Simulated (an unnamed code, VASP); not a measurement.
# Cross-check of Mg3Sb2 between VASP and the unnamed code

Aim: how closely do two programs agree when they are given the same cell, functional and k mesh? The cell is taken from a series of runs on this material, whose earlier steps may have relaxed or scaled it; both programs get it as it stands.

Program: the unnamed code. Level of theory: plane waves, with VASP 6.6.1 beside it; single point at PBEsol. Results are calculated unless marked as measured.

## (1) Starting point

Symmetry: P-3m1, No. 164, trigonal system. The conventional cell has a = 4.573 Å, b = 4.573 Å, c = 7.245 Å, α = 90.00°, β = 90.00°, γ = 120.00°. Mg has 6 Sb at 3.11 Å nearest. Nearest to Mg lie 4 Sb at 2.82 to 2.94 Å. Nearest to Sb lie 7 Mg at 2.82 to 3.11 Å. Farther neighbours are not listed.

Coordinates:

```
Mg Sb
1.0
     4.57252    0.00000    0.00000
    -2.28626    3.95992    0.00000
     0.00000    0.00000    7.24475
Mg Sb
3 2
Direct
  0.00000 0.00000 0.00000
  0.33333 0.66667 0.36662
  0.66667 0.33333 0.63338
  0.33333 0.66667 0.77187
  0.66667 0.33333 0.22813
```

## (2) VASP: single point, PBEsol

With cell and atoms fixed, the geometry can't cause a difference; cores, projectors, grids and the points listed under the comparison can.

Lines of VASP's logs that name or quote its potential files are left out.

Contents of INCAR:

```
SYSTEM = Mg3Sb2
PREC = Accurate
ENCUT = 400
EDIFF = 1E-06
NELM = 100
ISMEAR = 0
SIGMA = 0.1
LREAL = .FALSE.
ALGO = Normal
GGA = PS
NBANDS = 14
LORBIT = 11
LWAVE = .FALSE.
LCHARG = .FALSE.
KPAR = 2
ISIF = 2
```

Contents of POSCAR:

```
Mg3Sb2
1.0
    4.5725169298      0.0000000000      0.0000000000
   -2.2862584649      3.9599158204      0.0000000000
    0.0000000000      0.0000000000      7.2447527400
Mg Sb
3 2
Direct
    0.0000000000      0.0000000000      0.0000000000
    0.3333333300      0.6666666700      0.3666155200
    0.6666666700      0.3333333300      0.6333844800
    0.3333333300      0.6666666700      0.7718739700
    0.6666666700      0.3333333300      0.2281260300
```

Contents of KPOINTS:

```
Automatic mesh
0
Gamma
6 6 4
0 0 0
```

The projector-augmented-wave data sets are Mg and Sb (PBE family, release 64).

Launch:

```bash
mpirun -np 2 vasp_std
```

Numbers of over 12 decimals in the logs are rounded to 6 here.

The log of the run:

```text
[banner, memory and clock lines left out]
running    2 mpi-ranks, on    1 nodes
 distrk:  each k-point on    1 cores,    2 groups
 distr:  one band on    1 cores,    1 groups

 POSCAR found type information on POSCAR MgSb
 POSCAR found :  2 types and       5 ions
|                                                                             |
|               ----> ADVICE to this user running VASP <----                  |
|                                                                             |
|     You enforced a specific xc type in the INCAR file but a different       |
|     [... a line on the potential file left out ...]
|     I HOPE YOU KNOW WHAT YOU ARE DOING!                                     |
|                                                                             |

 LDA part: xc-table for (Slater+PW92), standard interpolation
 POSCAR, INCAR and KPOINTS ok, starting setup
 FFT: planning ... GRIDC
 FFT: planning ... GRID_SOFT
 FFT: planning ... GRID
 WAVECAR not read
 entering main loop
       N       E                     dE             d eps       ncg     rms          rms(c)
DAV:   1     0.362744437609E+02    0.36274E+02   -0.45253E+03   672   0.702E+02
DAV:   2    -0.136995710601E+02   -0.49974E+02   -0.45450E+02   860   0.112E+02
DAV:   3    -0.167492656038E+02   -0.30497E+01   -0.30144E+01   900   0.291E+01
DAV:   4    -0.167896011033E+02   -0.40335E-01   -0.40327E-01   804   0.396E+00
DAV:   5    -0.167902933417E+02   -0.69224E-03   -0.69222E-03   900   0.595E-01    0.430E+00
DAV:   6    -0.162620114479E+02    0.52828E+00   -0.61126E-01   798   0.327E+00    0.258E+00
DAV:   7    -0.161427473062E+02    0.11926E+00   -0.41851E-01   882   0.277E+00    0.102E+00
DAV:   8    -0.161388047794E+02    0.39425E-02   -0.22977E-02   732   0.829E-01    0.781E-02
DAV:   9    -0.161386733117E+02    0.13147E-03   -0.72415E-04   798   0.170E-01    0.453E-02
DAV:  10    -0.161386878090E+02   -0.14497E-04   -0.48228E-05   856   0.412E-02    0.209E-02
DAV:  11    -0.161386935331E+02   -0.57241E-05   -0.18048E-05   732   0.205E-02    0.654E-03
DAV:  12    -0.161386927522E+02    0.78090E-06   -0.45306E-06   786   0.993E-03
   1 F= -.16138693E+02 E0= -.16138513E+02  d E =-.360214E-03
```

Hardware: 2 MPI ranks of AMD EPYC 7R43 (Zen 3), shared host.

From OUTCAR (step 2):

```text
ion  position               nearest neighbor table
   1  0.000  0.000  0.000-   4 3.11   5 3.11   4 3.11   5 3.11   5 3.11   4 3.11
   2  0.333  0.667  0.367-   5 2.82   5 2.82   5 2.82   4 2.94   3 3.27   3 3.27   3 3.27
   3  0.667  0.333  0.633-   4 2.82   4 2.82   4 2.82   5 2.94   2 3.27   2 3.27   2 3.27
   4  0.333  0.667  0.772-   3 2.82   3 2.82   3 2.82   2 2.94   1 3.11   1 3.11   1 3.11
   5  0.667  0.333  0.228-   2 2.82   2 2.82   2 2.82   3 2.94   1 3.11   1 3.11   1 3.11

  LATTYP: Found a hexagonal cell.
 ALAT       =     4.5725169298
 C/A-ratio  =     1.5844124475

 Subroutine GETGRP returns: Found 12 space group operations
 (whereof 12 operations were pure point group operations)

The static configuration has the point symmetry D_3d.

 Found     24 irreducible k-points:

   k-points           NKPTS =     24   k-points in BZ     NKDIM =     24   number of bands    NBANDS=     14

   dimension x,y,z NGX =    30 NGY =   30 NGZ =   48
   dimension x,y,z NGXF=    60 NGYF=   60 NGZF=   96

   ENCUT  =  400.0 eV  29.40 Ry    5.42 a.u.   7.46  7.46 11.81*2*pi/ulx,y,z

   NELECT =      16.0000    total number of electrons

 k-points in reciprocal lattice and weights: Automatic mesh
   0.00000000  0.00000000  0.00000000       0.007
   0.16666667  0.00000000  0.00000000       0.042
   0.33333333 -0.00000000  0.00000000       0.042
   0.50000000 -0.00000000  0.00000000       0.021
   0.16666667  0.16666667  0.00000000       0.042
   0.33333333  0.16666667  0.00000000       0.083
   0.33333333  0.33333333  0.00000000       0.014
   0.00000000  0.00000000  0.25000000       0.014
   0.16666667  0.00000000  0.25000000       0.042
[...]
0.33333333  0.16666667  0.50000000       0.083
   0.33333333  0.33333333  0.50000000       0.014

 average (electrostatic) potential at core
       1 -38.1496       2 -37.4305       3 -37.4305       4 -87.2696       5 -87.2696

 E-fermi :   4.4608

 k-point     1 :       0.0000    0.0000    0.0000
  band No.  band energies     occupation
    ...
      4       3.2708      2.00000
      5       3.2708      2.00000
      6       3.9730      2.00000
      7       3.9730      2.00000
      8       4.3655      1.82235
      9       5.4171      0.00000
     10       5.5615      0.00000
     11       7.3988      0.00000
     12       7.3988      0.00000
     13       8.2166      0.00000
    ...

 k-point     2 :       0.1667    0.0000    0.0000
  band No.  band energies     occupation
    ...
      4       1.8715      2.00000
      5       2.6632      2.00000
      6       2.8228      2.00000
      7       3.9188      2.00000
      8       4.0898      2.00000
      9       6.0023      0.00000
     10       6.5273      0.00000
     11       7.2626      0.00000
     12       7.7258      0.00000
     13       7.7488      0.00000
    ...

 k-point     3 :       0.3333   -0.0000    0.0000
  band No.  band energies     occupation
    ...
      4       0.4596      2.00000
      5       1.2114      2.00000
      6       2.2734      2.00000
      7       3.1069      2.00000
      8       3.6168      2.00000
      9       5.0698      0.00000
     10       6.4548      0.00000
     11       6.7525      0.00000
     12       7.3769      0.00000
     13       8.5451      0.00000
    ...

  Total       -0.3835211     -0.3835211     -0.5850166      0.0000000      0.0000000      0.0000000
  in kB       -4.6841949     -4.6841949     -7.1451924      0.0000000      0.0000000      0.0000000
  external PRESSURE =      -5.5045274 kB  Pullay stress =       0.0000000 kB

  energy-cutoff  :      400.00
  volume of cell :      131.18
      direct lattice vectors                 reciprocal lattice vectors
     4.572516930  0.000000000  0.000000000     0.218697933  0.126265310  0.000000000
    -2.286258465  3.959915820  0.000000000     0.000000000  0.252530621  0.000000000
     0.000000000  0.000000000  7.244752740     0.000000000  0.000000000  0.138030936

 POSITION                                       TOTAL-FORCE (eV/Angst)
 -----------------------------------------------------------------------------------
      0.00000      0.00000      0.00000        -0.000000      0.000000     -0.000000
     -0.00000      2.63994      2.65604        -0.000000      0.000000      0.009178
      2.28626      1.31997      4.58871        -0.000000     -0.000000     -0.009178
     -0.00000      2.63994      5.59204         0.000000     -0.000000      0.139874
      2.28626      1.31997      1.65272         0.000000      0.000000     -0.139874
 -----------------------------------------------------------------------------------
    total drift:                               -0.000000     -0.000000      0.000000

  FREE ENERGIE OF THE ION-ELECTRON SYSTEM (eV)
  ---------------------------------------------------
  free  energy   TOTEN  =       -16.1386927522 eV

  energy  without entropy=      -16.1383325380  energy(sigma->0) =      -16.13851265

 total charge
# of ion       s       p       d       tot
------------------------------------------
    1        0.149   0.097   0.018   0.264
    2        0.182   0.134   0.023   0.339
    3        0.182   0.134   0.023   0.339
    4        1.122   1.417   0.012   2.551
    5        1.122   1.417   0.012   2.551
--------------------------------------------------
tot          2.758   3.198   0.088   6.045

[... 3 further parts left out ...]
```

The run ends at a pressure of -0.55 GPa, with forces up to 0.14 eV/Å.

## (3) the unnamed code: single point, PBEsol

The unnamed code runs on its default PAW (the set named soft_2) files.

The same cell, functional, mesh and smearing now go to the unnamed code, which takes its cutoff from its data sets.

Contents of input.yaml:

```yaml
crystal:
  lattice:
    - [4.5725169298, 0.0, 0.0]
    - [-2.2862584649, 3.9599158204, 0.0]
    - [0.0, 0.0, 7.24475274]
  atoms:
    - { symbol: Mg, position: [0.0, 0.0, 0.0] }
    - { symbol: Mg, position: [0.33333333, 0.66666667, 0.36661552] }
    - { symbol: Mg, position: [0.66666667, 0.33333333, 0.63338448] }
    - { symbol: Sb, position: [0.33333333, 0.66666667, 0.77187397] }
    - { symbol: Sb, position: [0.66666667, 0.33333333, 0.22812603] }
kpoints:
  mp_grid: { grid: [6, 6, 4] }
hamiltonian:
  xc: pbesol
scf:
  occupations: { method: gaussian, width: 0.1 }
output:
  forces: true
  stress: true
  eigenvalues: true
```

Launch:

```bash
dft run input.yaml --threads 4 --pin off --max-ram 16384MiB --backend cpu --events-out ev --progress --plain --runs-dir out
```

The log of the run:

```text
Engine: dft, x86_64-unknown-linux-gnu
Pseudopotentials: kind: paw
Pseudopotential: Mg, paw, valence charge 10, recommended cutoff 420 eV (normal), Mg.paw
Pseudopotential: Sb, paw, valence charge 15, recommended cutoff 420 eV (normal), Sb.paw
Functional definition: PBEsol
  exchange = pbesol_x
  correlation = pbesol_c
Crystal: 5 atoms, lattice volume = 131.179 Å³
Basis set: ecut = 420 eV, 2599 PW (Γ), exchange–correlation on 64×64×100 points (8 copies of the dense FFT grid, shifted against one another)
Bands: 36, of which v1, the nominal top of the filled ones, is band 30 counted from 1 (29 counted from 0)
Symmetry: 12 space group operations
Space group: P-3m1 (ITA 164), of the structure as read, at distance tolerance 5.1e-5 Å
k-points: 24 of 144
Non-local potential: Mg, projectors of the file, l = 0: 3, l = 1: 2, l = 2: 1
Non-local potential: Sb, projectors of the file, l = 0: 2, l = 1: 2, l = 2: 2, l = 3: 2
PAW form: soft (Blöchl's): semilocal exchange-correlation on the pseudo side does not see the compensation charge
PAW frozen core: Mg, regenerated for the run's functional, and the local potential with it (the file was generated under x = pbe(κ = 0.804, μ = 0.219515), c = pbe(β = 0.066725))
PAW frozen core: Sb, regenerated for the run's functional, and the local potential with it (the file was generated under x = pbe(κ = 0.804, μ = 0.219515), c = pbe(β = 0.066725))
PAW one-centre angular grid: Mg, 110 points (default); XC on 64 Gauss nodes
PAW one-centre angular grid: Sb, 590 points (default); XC on 64 Gauss nodes
Initial density: superposition of atomic densities (neutral atoms: chi_scale 0, normalization atom), corrected by the library's trained network
Initial wavefunctions: pseudopotential atomic-orbital guess
Functional: x = pbesol(κ = 0.804, μ = 0.123457), c = pbesol(β = 0.046)
SCF iter   1: F=—  HF=-18554.218051 eV  |F-HF|=—  |Δ(HF+E_count)|=         —  Δρ=3.16e-3  dr2=1.35e-2  ethr=1.77e-3  ⟨swp⟩=7.9  Hψ=3896  notcnv=0
preconditioner: auto → Resta (q_TF=auto, 2.395 Å⁻¹)  ε∞=4.3  [insulator: Δε(μ)=0.221 eV  Ē_g=7.148 eV  σ=0.100 eV  W_gap=0.87  n_scr=34 (ndim 8)  ℏωp=13.0 eV  f_vac=0.025  D(μ)=0.08/eV (n_scr^D=0)  ε∞_Penn≈4.3]
SCF iter   2: F=—  HF=-18554.213689 eV  |F-HF|=—  |Δ(HF+E_count)|=   4.36e-3  Δρ=1.71e-3  dr2=4.80e-3  ethr=2.25e-5  ⟨swp⟩=2.2  Hψ=1512  notcnv=0
SCF iter   3: F=—  HF=-18554.213107 eV  |F-HF|=—  |Δ(HF+E_count)|=   5.82e-4  Δρ=3.59e-4  dr2=2.93e-4  ethr=7.99e-6  ⟨swp⟩=2.9  Hψ=1505  notcnv=0
automatic band count: iteration 3 solves 35 bands in place of 36: the levels show a gap, and the empty bands left out lie too high to hold charge; the band table lists the bands solved (type scf.n_extra_bands for more)
SCF iter   4: F=—  HF=-18554.213109 eV  |F-HF|=—  |Δ(HF+E_count)|=   2.20e-6  Δρ=1.45e-4  dr2=5.21e-5  ethr=4.88e-7  ⟨swp⟩=2.0  Hψ=1262  notcnv=0
SCF iter   5: F=—  HF=-18554.213107 eV  |F-HF|=—  |Δ(HF+E_count)|=   2.17e-6  Δρ=3.92e-5  dr2=4.01e-6  ethr=8.69e-8  ⟨swp⟩=2.0  Hψ=1179  notcnv=0
SCF iter   6: F=—  HF=-18554.213109 eV  |F-HF|=—  |Δ(HF+E_count)|=   1.77e-6  Δρ=1.27e-5  dr2=2.89e-7  ethr=6.69e-9  ⟨swp⟩=2.4  Hψ=1303  notcnv=0
SCF iter   7: F=-18554.213109 eV  HF=-18554.213109 eV  |F-HF|=1.15e-9  |Δ(HF+E_count)|=   1.18e-7  Δρ=4.02e-6  dr2=3.13e-8  ethr=1.67e-10  ⟨swp⟩=7.8  Hψ=3635  notcnv=0
SCF 1 converged in 7 iterations: F = -18554.213109 eV  dr2 = 3.13e-8
  greatest PAW one-centre occupation: 1.000 electrons in one spin orbital (limit 2), on the Mg atom at site 2 (counted from 0), in its partial waves of l = 0
SCF converged after 7 iterations
Free energy (F): -18554.213109 eV
Harris-Foulkes:  -18554.213109 eV  (|F-HF|=1.15e-9)
Internal energy: -18554.212835 eV  (E = F + TS)
E sigma→0 (E₀):  -18554.212972 eV
Entropy (-TS):   -0.000274 eV (-0.055 meV/atom)
Fermi energy:    7.324777 eV
--- Per-component energies (eV) ---
  E_band       = -1429.997947
  E_kinetic    = 643.848046
  E_local      = -8315.140537  (includes V_loc(G=0)·N_el)
  E_nonlocal   = 1018.780503
  E_hartree    = 3302.034603
  E_xc         = -361.002592
  E_vxc        = -305.020353  (∫ρ·V_xc dr)
  E_paw        = -9847.138326  (= ΣΔE_a)
  E_vpaw       = -1076.542919  (= ΣTr[D̂ρ^β])
  E_aug_tail   = -0.000009  (compensation charges beyond the density's cutoff)
  E_ewald      = -4996.434823
  E_core_change = 0.840301  (= ΣΔE_core)
  E_smearing   = -0.000274  (= −TS)
  E_closure    = 0.000000  (closes the sum)
  Σ components = -18554.213109   (vs F -18554.213109, Δ=0.00e0)
--- Forces (eV/Å), atoms counted from 1 ---
  atom   1  Mg     0.00000000     0.00000000     0.00000000
  atom   2  Mg     0.00000000     0.00000000     0.00618710
  atom   3  Mg     0.00000000    -0.00000000    -0.00618710
  atom   4  Sb     0.00000000    -0.00000000     0.11798762
  atom   5  Sb    -0.00000000     0.00000000    -0.11798762
  max |Σ_I F_I| component: 1.85e-17 eV/Å
--- Stress (GPa, compression-positive) ---
       -0.589855       0.000000       0.000000
        0.000000      -0.589855       0.000000
       -0.000000       0.000000      -0.830547
  P = ⅓ Tr σ = -0.6701 GPa (-6.701 kbar)
--- Band table (eV; the first three rows and the last of 24) ---
  k-point 0: bands = [... 26 lower, 6.1296, 6.8274, 6.8274, 7.2163, 8.2594, 8.4186, 10.2720, 10.2720, ... 1 higher]
  k-point 1: bands = [... 26 lower, 6.2242, 6.2242, 6.7229, 6.7229, 8.5836, 9.0845, 10.0587, 10.0587, ... 1 higher]
  k-point 2: bands = [... 26 lower, 6.4354, 6.4354, 6.4997, 6.4997, 8.9507, 9.0603, 9.9493, 9.9493, ... 1 higher]
  k-point 23: bands = [... 26 lower, 3.2460, 3.8734, 6.2300, 6.2300, 8.9956, 8.9956, 9.7387, 9.7423, ... 1 higher]
```

The job ended after 2.4 s (4 threads of Intel Xeon Platinum 8488C (Sapphire Rapids), shared host; peak memory 0.52 GiB).

The run ends at a pressure of -0.67 GPa, with forces up to 0.12 eV/Å.

## (4) Side by side

Known differences besides the PAW data sets themselves: the data sets hold 60 valence electrons in the unnamed code (default PAW (the set named soft_2) files) and 16 in VASP; the cutoff is 420 eV in the unnamed code and 400 eV in VASP; the unnamed code makes its cores anew for this functional, VASP keeps those of its PBE data sets; VASP leaves aspherical gradient terms in its spheres out (LASPH is not set), the unnamed code keeps them. Total energies have different zeros and are not compared.

Compared:

| quantity | unnamed code | VASP | difference |
| --- | --- | --- | --- |
| pressure (GPa) | -0.67 | -0.55 | -0.12 |
| gap on the k mesh (eV) | 0.246 | 0.220 | +0.026 |

Forces (eV/Å; atoms numbered as in POSCAR):

| atom | unnamed code x, y, z | VASP x, y, z |
| --- | --- | --- |
| Mg1 | 0.000, 0.000, 0.000 | 0.000, 0.000, 0.000 |
| Mg2 | 0.000, 0.000, 0.006 | 0.000, 0.000, 0.009 |
| Mg3 | 0.000, 0.000, -0.006 | 0.000, 0.000, -0.009 |
| Sb4 | 0.000, 0.000, 0.118 | 0.000, 0.000, 0.140 |
| Sb5 | 0.000, 0.000, -0.118 | 0.000, 0.000, -0.140 |

The forces differ by 8.1 meV/Å r.m.s., which is 15.8 % of the r.m.s. force of 0.05 eV/Å (both taken over all components).

## (5) What came out

| Item | Value |
| --- | --- |
| r.m.s. force difference (single point, PBEsol) | 8.1 meV/Å |

What this shows: The r.m.s. force difference is 8.1 meV/Å (single point, PBEsol), within the 12 meV/Å picked in this series as the mark of a large difference. Differences of this kind measure data sets and numerical settings, not the functional's error against experiment.

[Lines on the potential files, build, host, timing and source positions are cut from VASP's logs without a mark.]

[Logs are printed without paths, hosts, clocks, repeated set-up lines and the standing remarks that a program may print on its own settings, such as how far it seeks lower states.]

[Hosts, paths, dates, database ids (printed as entryN), source tags and the programs' standing remarks are cut or masked in the printed files.]
